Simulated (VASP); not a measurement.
# LaTe (Pm-3m) in VASP: single point with PBEsol

Aim: the single point of LaTe with PBEsol.

Everything below comes from runs of VASP 6.6.1. Logs are shortened: lines on timing, memory, paths and dates and some standing lists are left out, and cuts for length are marked.

## 1. The cell of the first run

The structure is cubic, space group Pm-3m (No. 221). The conventional cell has a = 3.936 Å, b = 3.936 Å, c = 3.936 Å, α = 90.00°, β = 90.00°, γ = 90.00°. Within 4.5 Å of La (site symmetry m-3m) lie 8 Te at 3.41 Å and 6 La at 3.94 Å. Within 4.5 Å of Te (site symmetry m-3m) lie 8 La at 3.41 Å and 6 Te at 3.94 Å.

## 2. Single point, PBEsol

Contents of INCAR:

```
PREC = Accurate
ENCUT = 520
EDIFF = 1E-6
ISMEAR = -1
SIGMA = 0.1
LREAL = F
LASPH = T
NELM = 80
ALGO = Normal
ISIF = 2
LWAVE = F
LCHARG = F
GGA = PS
NBANDS = 16
```

Contents of KPOINTS:

```
Automatic mesh
0
Gamma
  6 6 6
```

Contents of POSCAR:

```
LaTe
1.0
    3.9360920000      0.0000000000      0.0000000000
    0.0000000000      3.9360920000      0.0000000000
    0.0000000000      0.0000000000      3.9360920000
La Te
1 1
Direct
    0.0000000000      0.0000000000      0.0000000000
    0.5000000000      0.5000000000      0.5000000000
```

Potentials or basis: VASP PAW PBE potentials, release 64 (La, Te).

The run is started by

```
$ cat potpaw_PBE.64/La/POTCAR potpaw_PBE.64/Te/POTCAR > POTCAR
$ mpirun -np 1 vasp_std > vasp.out
```

OUTCAR:

```text
PREC = Accurate
   ENCUT = 520
   EDIFF = 1E-6
   ISMEAR = -1
   LREAL = F
   LASPH = T
   NELM = 80
   ISIF = 2
   GGA = PS

 ion  position               nearest neighbor table
   1  0.000  0.000  0.000-   2 3.41   2 3.41   2 3.41   2 3.41   2 3.41   2 3.41   2 3.41   2 3.41

   2  0.500  0.500  0.500-   1 3.41   1 3.41   1 3.41   1 3.41   1 3.41   1 3.41   1 3.41   1 3.41

  LATTYP: Found a simple cubic cell.
 ALAT       =     3.9360920000

  Lattice vectors:

 A1 = (   3.9360920000,   0.0000000000,   0.0000000000)
 A2 = (   0.0000000000,   3.9360920000,   0.0000000000)
 A3 = (   0.0000000000,   0.0000000000,   3.9360920000)

Analysis of symmetry for initial positions (statically):
=====================================================================
 Subroutine PRICEL returns:
 Original cell was already a primitive cell.

 Routine SETGRP: Setting up the symmetry group for a
 simple cubic supercell.

 Subroutine GETGRP returns: Found 48 space group operations
 (whereof 48 operations were pure point group operations)
 out of a pool of 48 trial point group operations.

The static configuration has the point symmetry O_h .

Analysis of symmetry for dynamics (positions and initial velocities):
=====================================================================
 Subroutine PRICEL returns:
 Original cell was already a primitive cell.

 Routine SETGRP: Setting up the symmetry group for a
 simple cubic supercell.

 Subroutine GETGRP returns: Found 48 space group operations
 (whereof 48 operations were pure point group operations)
 out of a pool of 48 trial point group operations.

The dynamic configuration has the point symmetry O_h .

 Subroutine INISYM returns: Found 48 space group operations
 (whereof 48 operations are pure point group operations),
 and found     1 'primitive' translations

----------------------------------------------------------------------------------------

                                     Primitive cell

  volume of cell :      60.9812

  direct lattice vectors                    reciprocal lattice vectors
     3.936092000  0.000000000  0.000000000     0.254059102  0.000000000  0.000000000
     0.000000000  3.936092000  0.000000000     0.000000000  0.254059102  0.000000000
     0.000000000  0.000000000  3.936092000     0.000000000  0.000000000  0.254059102

  length of vectors
     3.936092000  3.936092000  3.936092000     0.254059102  0.254059102  0.254059102

  position of ions in fractional coordinates (direct lattice)
     0.000000000  0.000000000  0.000000000
     0.500000000  0.500000000  0.500000000

  ion indices of the primitive-cell ions
   primitive index   ion index
                 1           1
                 2           2

----------------------------------------------------------------------------------------

 KPOINTS: Automatic mesh

Automatic generation of k-mesh.
 Grid dimensions read from file:
 generate k-points for:    6    6    6

 Generating k-lattice:

  Cartesian coordinates                     Fractional coordinates (reciprocal lattice)
     0.042343184  0.000000000  0.000000000     0.166666667  0.000000000  0.000000000
     0.000000000  0.042343184  0.000000000     0.000000000  0.166666667  0.000000000
     0.000000000  0.000000000  0.042343184     0.000000000  0.000000000  0.166666667

  Length of vectors
     0.042343184  0.042343184  0.042343184

  Shift w.r.t. Gamma in fractional coordinates (k-lattice)
     0.000000000  0.000000000  0.000000000

 Subroutine IBZKPT returns following result:
 ===========================================

 Found     20 irreducible k-points:

 Following reciprocal coordinates:
            Coordinates               Weight
  0.000000  0.000000  0.000000      1.000000
  0.166667  0.000000  0.000000      6.000000
  0.333333  0.000000  0.000000      6.000000
  0.500000  0.000000  0.000000      3.000000
  0.166667  0.166667  0.000000     12.000000
  0.333333  0.166667  0.000000     24.000000
[... 12 lines left out ...]
  0.500000  0.500000  0.333333      6.000000
  0.500000  0.500000  0.500000      1.000000
   k-points           NKPTS =     20   k-points in BZ     NKDIM =     20   number of bands    NBANDS=     16
   number of dos      NEDOS =    301   number of ions     NIONS =      2
   total plane-waves  NPLWV =  27000
   dimension x,y,z NGX =    30 NGY =   30 NGZ =   30
   dimension x,y,z NGXF=    60 NGYF=   60 NGZF=   60
   ions per type =               1   1
   NGX,Y,Z   is equivalent  to a cutoff of  12.67, 12.67, 12.67 a.u.
   NGXF,Y,Z  is equivalent  to a cutoff of  25.34, 25.34, 25.34 a.u.
 SYSTEM =  unknown system
   PREC   = accura    normal or accurate (medium, high low for compatibility)
   ISTART =      0    job   : 0-new  1-cont  2-samecut
   ICHARG =      2    charge: 1-file 2-atom 10-const
   ISPIN  =      1    spin polarized calculation?
   LNONCOLLINEAR =      F non collinear calculations
   LSORBIT =      F    spin-orbit coupling
   LASPH  =      T    aspherical Exc in radial PAW
   ENCUT  =  520.0 eV  38.22 Ry    6.18 a.u.   7.32  7.32  7.32*2*pi/ulx,y,z
   NELM   =     80;   NELMIN=  2; NELMDL= -5     # of ELM steps
   EDIFF  = 0.1E-05   stopping-criterion for ELM
   LREAL  =      F    real-space projection
   EDIFFG = 0.1E-04   stopping-criterion for IOM
   NSW    =      0    number of steps for IOM
   IBRION =     -1    ionic relax: 0-MD 1-quasi-New 2-CG
   NFREE  =      0    steps in history (QN), initial steepest desc. (CG)
   ISIF   =      2    stress and relaxation
   ISYM   =      2    0-nonsym 1-usesym 2-fastsym
   POTIM  = 0.5000    time-step for ionic-motion
   TEBEG  =    0.0;   TEEND  =   0.0 temperature during run
   PSTRESS=    0.0 pullay stress
   NELECT =      17.0000    total number of electrons
   NUPDOWN=      -1.0000    fix difference up-down
   EMIN   =  10.00;   EMAX   =-10.00  energy-range for DOS
   EFERMI =   0.00;   METHOD = LEGACY
   ISMEAR =    -1;   SIGMA  =   0.10  broadening in eV -4-tet -1-fermi 0-gaus
   EFERMI_NEDOS =   21; number of points for ismear=-14 and -15
   IALGO  =     38    algorithm
   IMIX   =      4    mixing-type and parameters
     AMIX     =   0.40;   BMIX     =  1.00
     AMIX_MAG =   1.60;   BMIX_MAG =  1.00
  volume/ion in A,a.u.               =      30.49       205.76
  Fermi-wavevector in a.u.,A,eV,Ry     =   1.069447  2.020962 15.561210  1.143717
  Thomas-Fermi vector in A             =   2.205127
   LORBIT       =      0    0 simple, 1 ext, 2 COOP (PROOUT), +10 PAW based schemes
   GGA     = PS    functional components
   LHFCALC =     F    Hartree Fock is set to
   AEXX    =    0.0000 exact exchange contribution
   IVDW    =     0    specifies the selected vdW correction
   LEPSILON=     F    determine dielectric tensor
   LRPA    =     F    only Hartree local field effects (RPA)
 non-spin polarized calculation
  energy-cutoff  :      520.00
  volume of cell :       60.98
 maximum number of plane-waves:      1662
 NGX is ok and might be reduce to    30
   NGX = 15   NGY = 15   NGZ = 15

 number of electron      17.0000000 magnetization

 Free energy of the ion-electron system (eV)
  ---------------------------------------------------
  ext. energy  EPLUGINS =         0.00000000
  ---------------------------------------------------
  free energy    TOTEN  =       -11.88450833 eV

  energy without entropy =      -11.82011053  energy(sigma->0) =      -11.85230943

 E-fermi :   8.9658     XC(G=0): -10.1628

 val. band max:        8.9090441941   @ k =   0.3333   0.3333   0.0000
 cond. band min:       9.0771286892   @ k =   0.5000   0.3333   0.1667
 fundamental gap:      0.1680844951
 Fermi energy:         8.9658472742

 k-point     1 :       0.0000    0.0000    0.0000
  band No.  band energies     occupation
      1     -24.2373      2.00000
      2      -7.7406      2.00000
      3      -7.7406      2.00000
      4      -7.7406      2.00000
      5      -3.2645      2.00000
      6       7.4755      2.00000
[... 8 lines left out ...]
     15      11.0315      0.00000
     16      11.0315      0.00000

 k-point     2 :       0.1667    0.0000    0.0000
  band No.  band energies     occupation
      1     -24.2271      2.00000
      2      -7.9353      2.00000
      3      -7.7230      2.00000
      4      -7.7230      2.00000
      5      -2.9955      2.00000
      6       5.9182      2.00000
[... 8 lines left out ...]
     15      10.8829      0.00000
     16      10.8829      0.00000

 k-point     3 :       0.3333    0.0000    0.0000
  band No.  band energies     occupation
      1     -24.2065      2.00000
      2      -8.2833      2.00000
      3      -7.6875      2.00000
      4      -7.6875      2.00000
      5      -2.4341      2.00000
      6       4.2671      2.00000
[... 8 lines left out ...]
     15      10.7911      0.00000
     16      10.7911      0.00000

 k-point     4 :       0.5000    0.0000    0.0000
  band No.  band energies     occupation
      1     -24.1961      2.00000
      2      -8.4416      2.00000
      3      -7.6696      2.00000
      4      -7.6696      2.00000
      5      -2.1216      2.00000
      6       3.5679      2.00000
[... 8 lines left out ...]
     15      10.7824      0.00000
     16      10.7824      0.00000
[... 248 lines left out ...]
 k-point    18 :       0.5000    0.3333    0.3333
  band No.  band energies     occupation
      1     -24.1392      2.00000
      2      -8.1723      2.00000
      3      -8.0293      2.00000
      4      -8.0022      2.00000
      5      -2.0128      2.00000
      6       4.4711      2.00000
[... 8 lines left out ...]
     15      10.7420      0.00000
     16      11.0885      0.00000

 k-point    19 :       0.5000    0.5000    0.3333
  band No.  band energies     occupation
      1     -24.1298      2.00000
      2      -8.1358      2.00000
      3      -8.1358      2.00000
      4      -7.9904      2.00000
      5      -1.9002      2.00000
      6       4.3258      2.00000
[... 8 lines left out ...]
     15      10.7325      0.00000
     16      11.3173      0.00000

 k-point    20 :       0.5000    0.5000    0.5000
  band No.  band energies     occupation
      1     -24.1207      2.00000
      2      -8.1068      2.00000
      3      -8.1068      2.00000
      4      -8.1068      2.00000
      5      -1.6983      2.00000
      6       4.0537      2.00000
[... 8 lines left out ...]
     15      10.7325      0.00000
     16      13.0269      0.00000

------------------------ aborting loop because EDIFF is reached ----------------------------------------

  FORCE on cell =-STRESS in cart. coord.  units (eV):
  Direction    XX          YY          ZZ          XY          YZ          ZX
  --------------------------------------------------------------------------------------
  -------------------------------------------------------------------------------------
  Total       -1.0358232     -1.0358232     -1.0358232      0.0000000     -0.0000000      0.0000000
  in kB      -27.2145081    -27.2145081    -27.2145081      0.0000000     -0.0000000      0.0000000
  external PRESSURE =     -27.2145081 kB  Pullay stress =       0.0000000 kB

 VOLUME and BASIS-vectors are now :
 -----------------------------------------------------------------------------
  energy-cutoff  :      520.00
  volume of cell :       60.98
      direct lattice vectors                 reciprocal lattice vectors
     3.936092000  0.000000000  0.000000000     0.254059102  0.000000000  0.000000000
     0.000000000  3.936092000  0.000000000     0.000000000  0.254059102  0.000000000
     0.000000000  0.000000000  3.936092000     0.000000000  0.000000000  0.254059102

 POSITION                                       TOTAL-FORCE (eV/Angst)
 -----------------------------------------------------------------------------------
      0.00000      0.00000      0.00000         0.000000      0.000000      0.000000
      1.96805      1.96805      1.96805         0.000000      0.000000      0.000000
 -----------------------------------------------------------------------------------
    total drift:                                0.000000     -0.000000     -0.000000

  FREE ENERGIE OF THE ION-ELECTRON SYSTEM (eV)
  ---------------------------------------------------
  free  energy   TOTEN  =       -11.8845083256 eV

  energy  without entropy=      -11.8201105286  energy(sigma->0) =      -11.85230943
```

Run time: 12 s. Hardware: 1 thread of Intel Xeon 6975P-C (Granite Rapids), shared host; peak memory 0.19 GiB.

Results:

```
Free energy : -11.8845 eV
Pressure    : -2.7 GPa
```

Caveat: the PAW data sets were made with another functional, which shifts forces and pressure a little; spin-orbit coupling is left out, which moves the levels of the heavy elements.
